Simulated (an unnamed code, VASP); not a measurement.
# B2O3 in two plane-wave programs

Wanted: the spread between two codes on one cell, functional and k mesh. The cell is taken from a series of runs on this material, whose earlier steps may have relaxed, scaled, displaced or heated it; both programs get it as it stands.

Method: plane waves, with VASP 6.6.1 beside it; HSE06 form with 40 % exact exchange, in the unnamed code.

**1. The structure**

The cell holds 80 atoms: 32 B and 48 O. Its edges and angles: a = 9.088 Å, b = 9.088 Å, c = 8.268 Å, α = 90.0°, β = 90.0°, γ = 61.2°. It derives from B2O3 (B2O3 (Cmc2_1)). Nearest the centre at fractional (0.540, 0.670, 0.459): O72 at 0.06 Å, B25 at 1.46 Å, B31 at 1.52 Å, B14 at 1.55 Å, O45 at 2.30 Å, O80 at 2.37 Å, O64 at 2.37 Å, O49 at 2.39 Å. The cell carries charge +1.

Coordinates:

```xyz
80
Lattice="7.8244 -4.6235 0.0000 7.8244 4.6235 0.0000 0.0000 0.0000 8.2679" Properties=species:S:1:pos:R:3 pbc="T T T"
B     1.2947    0.7218    2.3490
B     6.5187   -0.7252    0.2506
B     1.2999   -0.7238    0.2776
B     6.3641    0.6870    2.3531
B     1.2946    0.7243    6.4775
B     6.5238   -0.7473    4.4149
B     1.2935   -0.7215    4.4160
B     6.5279    0.7278    6.4598
B     5.2074    3.0598    2.3543
B    10.4477    1.5918    0.2474
B     5.2006    1.5919    0.2475
B    10.4411    3.0597    2.3536
B     5.2095    3.0460    6.4749
B    10.4611    1.6119    4.4228
B     5.1872    1.6116    4.4234
B    10.4389    3.0462    6.4742
B     5.2051   -1.6177    2.3502
B    10.4305   -3.0402    0.2723
B     5.2180   -3.0403    0.2730
B    10.4435   -1.6176    2.3499
B     5.2066   -1.5909    6.4710
B    10.4295   -3.0453    4.4165
B     5.2187   -3.0454    4.4169
B    10.4418   -1.5908    6.4706
B     9.2846    0.6869    2.3524
B    14.3488   -0.7239    0.2783
B     9.1298   -0.7253    0.2504
B    14.3539    0.7217    2.3496
B     9.1208    0.7277    6.4595
B    14.3549   -0.7217    4.4167
B     9.1246   -0.7470    4.4143
B    14.3537    0.7241    6.4782
O     3.9170   -1.2297    2.0933
O     3.9073    1.2151    0.0246
O     6.1573   -0.5876    1.7112
O     1.6592    0.5924    3.7850
O     6.1385    0.5928    3.7674
O     1.6722   -0.5948    1.7183
O     3.9128   -1.2157    6.2198
O     3.9059    1.2230    4.1540
O     6.1636   -0.5964    5.8383
O     1.6557    0.5922    7.9184
O     6.1672    0.5999    7.9058
O     1.6601   -0.5940    5.8503
O     7.8243    1.1416    2.2768
O     7.8243    3.5073    0.0513
O    10.0603    1.7170    1.7009
O     5.5715    2.9105    3.7825
O    10.0765    2.9103    3.7815
O     5.5883    1.7169    1.7015
O     7.8243    1.0945    6.2046
O     7.8241    3.5226    4.1569
O    10.0756    1.7206    5.8431
O     5.5708    2.9073    7.9139
O    10.0776    2.9073    7.9132
O     5.5728    1.7202    5.8437
O     7.8242   -3.5380    2.0908
O     7.8243   -1.0800    0.0365
O    10.0675   -2.9068    1.7136
O     5.5835   -1.7256    3.7803
O    10.0650   -1.7256    3.7799
O     5.5807   -2.9070    1.7144
O     7.8240   -3.5266    6.2233
O     7.8241   -1.0725    4.1337
O    10.0734   -2.9083    5.8500
O     5.5785   -1.7160    7.9113
O    10.0699   -1.7161    7.9108
O     5.5744   -2.9088    5.8505
O    11.7315   -1.2294    2.0931
O    11.7413    1.2153    0.0247
O    13.9765   -0.5949    1.7192
O     9.5099    0.5930    3.7666
O    13.9891    0.5925    3.7856
O     9.4915   -0.5877    1.7106
O    11.7357   -1.2161    6.2201
O    11.7424    1.2234    4.1533
O    13.9884   -0.5942    5.8511
O     9.4814    0.5997    7.9057
O    13.9928    0.5922    7.9192
O     9.4853   -0.5959    5.8377
```

**2. The unnamed code: single point, HSE06 form with 40 % exact exchange**

The unnamed code runs on its PAW soft_1 files.

A single point takes one fixed geometry, so differences don't come from the geometry; what else differs is listed under the comparison.

Contents of input.yaml:

```yaml
crystal:
  checkpoint: "../qp1_M1_trap.hrelax.run"
  host: checkpoint
total_charge: 1
basis:
  ecutwfc: 420
  xc_grid: 2
hamiltonian:
  xc: { preset: hse06, exx: 0.4 }
  pseudopotentials: { kind: paw, paw: { folder: soft_1 } }
kpoints:
  mp_grid: { grid: [1, 1, 1] }
magnetization:
  spin_polarized: true
  initial_magnetization: 1
  spin_locking: { lock_magnetization: hard }
scf:
  occupations: { method: fixed }
  max_iter: 80
output:
  forces: true
  charged_corrections:
    epsilon: [3.12, 2.97, 3.02]
    static_epsilon: [6.34, 6.26, 6.28]
    defect_position: [0.539525, 0.669837, 0.459306]
  eigenvalues: true
  eigenstates: { localisation: true }
  populations: true
  efg: {}
  write_density: true
  write_potential: true
  volumetric_format: npy
checkpoint:
  read: "../qp1_M1_trap.hrelax.run"
  write: "../qp1_M1_trap.hyb.run"
  compress: false
  write_wavefunctions: true
  write_every: 100000
```

On the command line:

```bash
$ dft run input.yaml --threads 8 --pin off --max-ram 17899MiB --backend cpu --events-out ev --progress --plain --runs-dir out
```

Numbers of over 12 decimals in the logs are rounded to 6 here.

The program printed:

```text
crystal.checkpoint: the structure is that of <dir>, a `relax` run, at its step 14: its result, under {"exchange":"pbe","correlation":"pbe","exx":{"coeff":0.4,"omega":0.207870}} at a charge of 1 e; 80 atoms read, 1 with a starting moment; crystal.structure_sha256 for this input is
exact exchange: scf.exx.singularity resolves to wigner_seitz, which cuts the screened interaction at the faces of the exchange supercell's Wigner-Seitz cell, so that each pair interacts once, at the shortest of its separations (the periodic images that this leaves out come, for a point-like exchange hole, to about 0.050 eV on a filled level). The cut falls within the interaction's reach, and what an exchange supercel [...]
Engine: dft, aarch64-unknown-linux-gnu
Pseudopotentials: kind: paw
Pseudopotential: B, paw, valence charge 3, recommended cutoff 420 eV (normal), soft_1/B.paw
Pseudopotential: O, paw, valence charge 6, recommended cutoff 420 eV (normal), soft_1/O.paw
Functional definition: unnamed
  parameter a_1 = 0.4
  parameter omega_1 = 0.207870/angstrom
  exchange = pbe_x + (-a_1)*pbe_x_sr(omega_1) + a_1*exact_x_sr(omega_1)
  correlation = pbe_c
davidson cushion auto → on  (no smearing: the cushion is to keep the highest requested band from converging to the state above it; pin scf.eigensolver.cushion to override)
Crystal: 80 atoms, lattice volume = 598.197 Å³
Basis set: ecut = 420 eV, 11727 PW (Γ), exchange–correlation on 128×128×120 points (8 copies of the dense FFT grid, shifted against one another)
Bands: 272, of which v1, the nominal top of the filled ones, is band 192 counted from 1 (191 counted from 0)
Symmetry: 1 space group operations
Space group: P1 (ITA 1), of the structure as read, at distance tolerance 8.4e-5 Å
Magnetic group: BNS 1.1 (UNI 1), of the structure as read, at distance tolerance 8.4e-5 Å
k-points: 1
Non-local potential: B, projectors of the file, l = 0: 2, l = 1: 2, l = 2: 1
Non-local potential: O, projectors of the file, l = 0: 2, l = 1: 2, l = 2: 1
PAW form: soft (Blöchl's): semilocal exchange-correlation on the pseudo side does not see the compensation charge
PAW frozen core: B, regenerated for the run's functional, and the local potential with it (the file was generated under x = pbe(κ = 0.804, μ = 0.219515), c = pbe(β = 0.066725))
PAW frozen core: O, regenerated for the run's functional, and the local potential with it (the file was generated under x = pbe(κ = 0.804, μ = 0.219515), c = pbe(β = 0.066725))
PAW one-centre angular grid: B, 110 points (default); XC on 64 Gauss nodes
PAW one-centre angular grid: O, 110 points (default); XC on 96 Gauss nodes
Initial density: read from a saved state, or passed on in memory by an earlier SCF of this step, an earlier step, the calling program or the single point that the run made first
Stability of the state it starts from, as read at its close in the collinear treatment: not read, because the functional holds exact exchange (a hybrid, or Hartree-Fock), whose exchange loop this test does not read (fock_operator); its run was given moments
Starting moments: Σ|m| = 1 μB on 1 of 80 sites; this step starts from the density that it was given
Initial wavefunctions: those read from a saved state, or passed on in memory by an earlier step or the calling program
Functional: x = pbe(κ = 0.804, μ = 0.219515) + 0.4 (exact − pbe) at short range (hse, ω = 0.207870 Å⁻¹), c = pbe(β = 0.066725)
Exchange kernel: α = 0.4000, screened, ω = 0.2079 Å⁻¹, Wigner–Seitz truncation, v(0) = 816.8328 eV·Å³, q-mesh 1×1×1, nearest image of the exchange supercell L = 8.27 Å, pair-density grid 45×45×45, without the augmentation charges, whose exchange is taken in its separable form (sized by the pseudopotential files, 54×54×60 at the most), smooth part of the exchange summed in real space on grids 48×54×52 (short range) and 33×33×30 (long range)
Frozen-core exchange: fock
iter 1 solved again at ethr=1.00e-12 eV; its pass at ethr=1.00e-1 eV (dr2=2.50e-10 eV) is discarded
[...]
electrostatic potential = -620.228292 V   contact ρ = 2150.319919 e/Å³   contact ρ_s (e/Å³): all electrons +0.002130, valence +0.003737
--- Charged-cell corrections in eV (Makov–Payne, q = +1.000 e, ε = [3.120, 2.970, 3.020] of the electrons, [6.340, 6.260, 6.280] with the ions) ---
  F (periodic)     = -32301.112551  (uncorrected; the corrections below are reported, never added to it)
  E_corr1          = +0.804851  (monopole, q²α_M/2ε̄L, of the cell on which ε is isotropic)
  F Makov-Payne    = n/a  (the rows are of the electrons' constant alone; dft place-levels tells what screens the charge)
  no potential alignment in this run, which stands beside a crystal: run the host's input off dft write-host-input, and read the two finished runs by dft place-levels (neither reads a slab, a wire or a sheet, whose cell leaves a vacuum)
--- Band table (eV) ---
  k-point 0 ↑: bands = [... 188 lower, 3.4566, 3.4702, 3.5994, 3.6162, 15.3758, 16.0635, 16.0979, 16.1197, ... 76 higher]
  k-point 0 ↓: bands = [... 188 lower, 3.4703, 3.6051, 3.6177, 6.8342, 15.4251, 16.0624, 16.1054, 16.3184, ... 76 higher]
--- Löwdin populations: 80 sites ---
  site symbol       q [e]    m [muB]
     0      B      2.3102    -0.0000
     1      B      2.3149    -0.0005
     2      B      2.3121    -0.0002
     3      B      2.3064    -0.0280
     4      O      6.4489     0.0007
     5      O      6.4489     0.0002
     6      O      6.3478    -0.0007
     7      O      6.3534    -0.0000
     8      O      6.3383     0.0492
     9      O      6.3548    -0.0001
    10      B      2.3107    -0.0000
    11      B      2.3085    -0.0020
    12      B      2.3103    -0.0000
    13      B      2.3107    -0.0002
    14      O      6.4514    -0.0000
    15      O      6.4518     0.0025
    16      O      6.3542     0.0010
    17      O      6.3533     0.0000
    18      O      6.3616     0.0018
    19      O      6.3538     0.0000
    20      B      2.3071    -0.0004
    21      B      2.3124    -0.0007
    22      B      2.3123    -0.0007
    23      B      2.3072    -0.0004
[...]
72      B      2.3085    -0.0020
    73      B      2.3107    -0.0000
    74      O      6.4514    -0.0000
    75      O      6.4518     0.0025
    76      O      6.3537     0.0000
    77      O      6.3616     0.0018
    78      O      6.3533     0.0000
    79      O      6.3542     0.0010
  spilling = 0.007705 (of n_electrons = 383.000000)
```

Elapsed: 57 s, on 8 threads of Arm Neoverse V2, shared host; peak memory 1.9 GiB.

**3. VASP: single point, HSE06 form with 40 % exact exchange**

The same cell, functional and mesh now go to VASP, with its own data sets.

Lines of VASP's logs that name or quote its potential files are left out.

The run reads the wave functions of an earlier VASP run, which isn't shown here.

Contents of INCAR:

```
SYSTEM = B2O3
PREC = Accurate
ENCUT = 520
EDIFF = 1E-06
NELM = 100
ISMEAR = 0
SIGMA = 0.01
LREAL = Auto
ALGO = Normal
LHFCALC = .TRUE.
AEXX = 0.4
GGA = PE
HFSCREEN = 0.208
LASPH = .TRUE.
NELECT = 383
NBANDS = 247
ISPIN = 2
MAGMOM = -0 0 -0 -0.01 -0 -0 -0 -0 -0 -0 -0 -0 -0 -0 -0 -0 -0 0 0 -0 0 0 0 0 -0.01 -0 0 -0 -0 -0 -0 -0 0 0 -0 0 0.04 -0 -0 0 0 0 0 0 0.64 0 0.01 -0 -0 0.01 0 0 0 0 0 0 -0 0 0 0 0 0 0 0 -0 -0 -0 -0 0 0 -0 0.04 0 -0 -0 0 0 0 0 0
PRECFOCK = Fast
LORBIT = 11
LWAVE = .FALSE.
LCHARG = .FALSE.
ISIF = 2
NUPDOWN = 1
```

Contents of POSCAR:

```
B2O3
1.0
    7.8243668607     -4.6235144110      0.0000000000
    7.8243668607      4.6235144110      0.0000000000
    0.0000000000      0.0000000000      8.2678537548
B O
32 48
Direct
    0.0046803447      0.1607877488      0.2841159832
    0.4949961595      0.3381352075      0.0303158111
    0.1613428862      0.0047909804      0.0335707079
    0.3323855905      0.4809827189      0.2846130532
    0.0043966296      0.1610609476      0.7834606952
    0.4976979430      0.3360779813      0.5339835951
    0.1606793696      0.0046349764      0.5341173764
    0.3384506710      0.4958584276      0.7813198147
    0.0018726593      0.6636649197      0.2847482187
    0.4954961859      0.8397778867      0.0299198188
    0.1601821506      0.5044860817      0.0299301665
    0.3363311841      0.9981000499      0.2846645938
    0.0034991411      0.6623116322      0.7831469683
    0.4941813005      0.8428107218      0.5349411170
    0.1571977409      0.5057626260      0.5350173042
    0.3376476993      0.9965004349      0.7830594374
    0.5075681468      0.1576754456      0.2842635674
    0.9953153523      0.3377640444      0.0329327155
    0.6622291279      0.0046630341      0.0330191437
    0.8423105702      0.4924362391      0.2842212241
    0.5047636716      0.1606708204      0.7826655818
    0.9958035959      0.3371454037      0.5341758977
    0.6628353613      0.0041513627      0.5342288493
    0.8392925232      0.4952252117      0.7826228442
    0.5190264244      0.6676023361      0.2845211074
    0.9952156882      0.8386439139      0.0336660013
    0.6618577379      0.5049896702      0.0302919942
    0.8392131370      0.9952980454      0.2841832736
    0.5041432807      0.6615436339      0.7812792441
    0.9953637947      0.8392715754      0.5342020767
    0.6638733451      0.5023020376      0.5339062474
    0.8389368767      0.9955467436      0.7835460476
    0.3832848511      0.1173282766      0.2531842543
    0.1182775523      0.3810919370      0.0029706249
    0.4570168657      0.3299239696      0.2069677846
    0.0419625274      0.1700970761      0.4577955033
    0.3281618343      0.4563778763      0.4556634411
    0.1711813805      0.0425363099      0.2078312808
    0.3815148914      0.1185664379      0.7522848299
    0.1173383403      0.3818643761      0.5024229980
    0.4583676156      0.3293715575      0.7061425858
    0.0417624636      0.1698444648      0.9577355800
    0.3292339541      0.4589742569      0.9562149861
    0.1703234397      0.0418529000      0.7075963554
    0.3765461739      0.6234511188      0.2753845854
    0.1206988057      0.8792865448      0.0062047891
    0.4572028550      0.8285601163      0.2057268095
    0.0412904341      0.6707818383      0.4574975092
    0.3291842371      0.9586506446      0.4573759975
    0.1714403471      0.5427712263      0.2057993354
    0.3816382399      0.6183535867      0.7504531637
    0.1190413536      0.8809259287      0.5027794223
    0.4577826168      0.8299336481      0.7067240337
    0.0415861320      0.6703952202      0.9571891451
    0.3295884955      0.9583866259      0.9571072132
    0.1700891797      0.5421532084      0.7067945578
    0.8825975173      0.1173753379      0.2528811677
    0.6167920533      0.3831931368      0.0044192481
    0.9576925978      0.3289961653      0.2072598039
    0.5434125999      0.1701901480      0.4572269136
    0.8297961957      0.4565646029      0.4571829813
    0.6709987206      0.0422504688      0.2073526583
    0.8813570587      0.1185967352      0.7527115238
    0.6159618680      0.3840048030      0.4999695468
    0.9582305453      0.3292053863      0.7075550104
    0.5420587540      0.1709057536      0.9568729711
    0.8290796053      0.4579121994      0.9568166159
    0.6707824365      0.0416544983      0.7076155047
    0.8826283772      0.6167323292      0.2531671513
    0.6188754293      0.8817285149      0.0029911294
    0.9574768081      0.8288057866      0.2079357714
    0.5435832680      0.6718386333      0.4555749465
    0.8298663816      0.9580255922      0.4578743638
    0.6700883778      0.5429768272      0.2068966079
    0.8814617877      0.6184338732      0.7523174690
    0.6180688061      0.8826800386      0.5023403356
    0.9581632370      0.8296370958      0.7076920782
    0.5410282891      0.6707445118      0.9561947142
    0.8301377216      0.9582305920      0.9578324208
    0.6705816560      0.5416968341      0.7060736865
```

Contents of KPOINTS:

```
Automatic mesh
0
Gamma
1 1 1
0 0 0
```

PAW data sets: B and O (PBE family, release 64).

On the command line:

```bash
$ export OMP_NUM_THREADS=3
$ mpirun -np 1 vasp_gam
```

The program printed:

```text
[banner, memory and clock lines left out]
running    1 mpi-ranks, on    1 nodes
[...]
Offloading initialized ...    1 GPUs detected
[...]
LDA part: xc-table for (Slater+PW92), standard interpolation
 found WAVECAR, reading the header
 POSCAR, INCAR and KPOINTS ok, starting setup
[...]
reading WAVECAR
 the WAVECAR file was read successfully
 initial charge from wavefunction
 entering main loop
       N       E                     dE             d eps       ncg     rms          rms(c)
DAV:   1    -0.853413553919E+03   -0.85341E+03   -0.28423E+01  1096   0.150E+01    0.712E+00
DAV:   2    -0.854630358435E+03   -0.12168E+01   -0.23346E+00  1192   0.557E+00    0.682E+00
DAV:   3    -0.856863770864E+03   -0.22334E+01   -0.35949E+00  1152   0.366E+00    0.360E+00
DAV:   4    -0.856706266614E+03    0.15750E+00   -0.14065E+00  1152   0.359E+00    0.195E+00
[...]
DAV:  26    -0.856667076606E+03   -0.17232E-05   -0.20313E-06   826   0.332E-03    0.113E-02
DAV:  27    -0.856667077866E+03   -0.12596E-05   -0.15180E-06   778   0.288E-03    0.972E-03
DAV:  28    -0.856667078787E+03   -0.92141E-06   -0.11168E-06   762   0.247E-03
   1 F= -.85666708E+03 E0= -.85666708E+03  d E =-.112427E-28  mag=     1.0000
```

OUTCAR, selected parts (step 3):

```text
  FREE ENERGIE OF THE ION-ELECTRON SYSTEM (eV)
  ---------------------------------------------------
  free  energy   TOTEN  =      -856.6670787870 eV

  energy  without entropy=     -856.6670787870  energy(sigma->0) =     -856.66707879

 magnetization (x)
# of ion       s       p       d       tot
------------------------------------------
    1       -0.000  -0.000   0.000  -0.000
    2        0.000  -0.000   0.000   0.000
    3       -0.000  -0.000   0.000  -0.000
    4       -0.004  -0.014   0.000  -0.019
    5       -0.000  -0.000   0.000  -0.000
    6       -0.000  -0.001   0.000  -0.001
    7       -0.000   0.000   0.000   0.000
    8       -0.000  -0.000   0.000  -0.000
    9       -0.000  -0.000   0.000  -0.000
   10       -0.000  -0.000   0.000  -0.000
   11       -0.000  -0.000   0.000  -0.000
   12       -0.000  -0.000   0.000  -0.000
   13        0.000  -0.000   0.000  -0.000
[...]
--------------------------------------------------
tot          0.013   0.820   0.000   0.833

[... 1 further part left out ...]
```

The run ends at a pressure of -6.11 GPa, with forces up to 0.066 eV/Å.

**4. Side by side**

Known differences besides the potentials themselves: exact exchange at q = 0 is treated differently, which shows on coarse meshes; VASP keeps PBE cores, the unnamed code makes them for the functional; fixed occupations in the unnamed code, narrow Gaussian smearing in VASP; the cutoff is 420 eV in the unnamed code and 520 eV in VASP (PREC = Accurate, projectors in real space); VASP takes a coarser grid for exact exchange (PRECFOCK = Fast); site moments are counted in spheres of each program's own size. Total energies have different zeros and are not compared.

Compared:

```
                             quantity  unnamed  VASP  difference
total moment, fixed by the input (μB)    1.00  1.00        0.00
                   moment on O45 (μB)    0.64  0.74       -0.10
```

Forces on 9 of the 80 atoms, those with the largest forces and the largest differences (eV/Å; atoms numbered as in POSCAR):

```
atom         unnamed x, y, z            VASP x, y, z
  B4    0.009, 0.005, -0.011    0.046, 0.033, -0.021
 B14   -0.004, 0.014, -0.004  -0.051, -0.019, -0.018
 B15    0.004, 0.014, -0.004   0.050, -0.019, -0.018
 B17    0.000, 0.001, -0.013    0.043, 0.031, -0.035
 B20  -0.004, -0.002, -0.016   -0.047, 0.028, -0.037
 B23    0.015, -0.002, 0.003   0.051, -0.024, -0.012
 B25   -0.013, 0.010, -0.007   -0.050, 0.038, -0.017
 O37    -0.002, 0.003, 0.008   -0.015, -0.003, 0.059
 O72    0.002, -0.005, 0.011    0.014, -0.010, 0.062
```

The forces differ by 20 meV/Å r.m.s., where the r.m.s. force is 0.005 eV/Å in the unnamed code and 0.021 eV/Å in VASP: the atoms lie near their places of rest in the unnamed code, so a percentage would say little (all taken over all components). The cell carries a charge of +1 e against a uniform background, so its pressure also hangs on how the neutralising background is counted, and in a defect's cell a gap may be the spacing between its levels.

**5. Summary of results**

| Quantity | Value |
| --- | --- |
| r.m.s. force difference (single point, HSE06 form with 40 % exact exchange) | 20 meV/Å |

The r.m.s. force difference is 20 meV/Å (single point, HSE06 form with 40 % exact exchange), beyond the 12 meV/Å picked in this series as the mark of a large difference. What causes the difference of the single point, HSE06 form with 40 % exact exchange pair stays open here. Such differences can come from data sets, numerical settings and the points named under the comparisons, not from the functional's error against experiment.

[Lines on the potential files, build, host, timing and source positions are cut from VASP's logs without a mark.]

[Logs are printed without paths, hosts, clocks, repeated set-up lines and the standing remarks that a program may print on its own settings, such as how far it seeks lower states.]

[Hosts, paths, dates, database ids (printed as entryN), source tags and the programs' standing remarks are cut or masked in the printed files.]

[VASP runs that did not converge can be left out without a line of their own.]
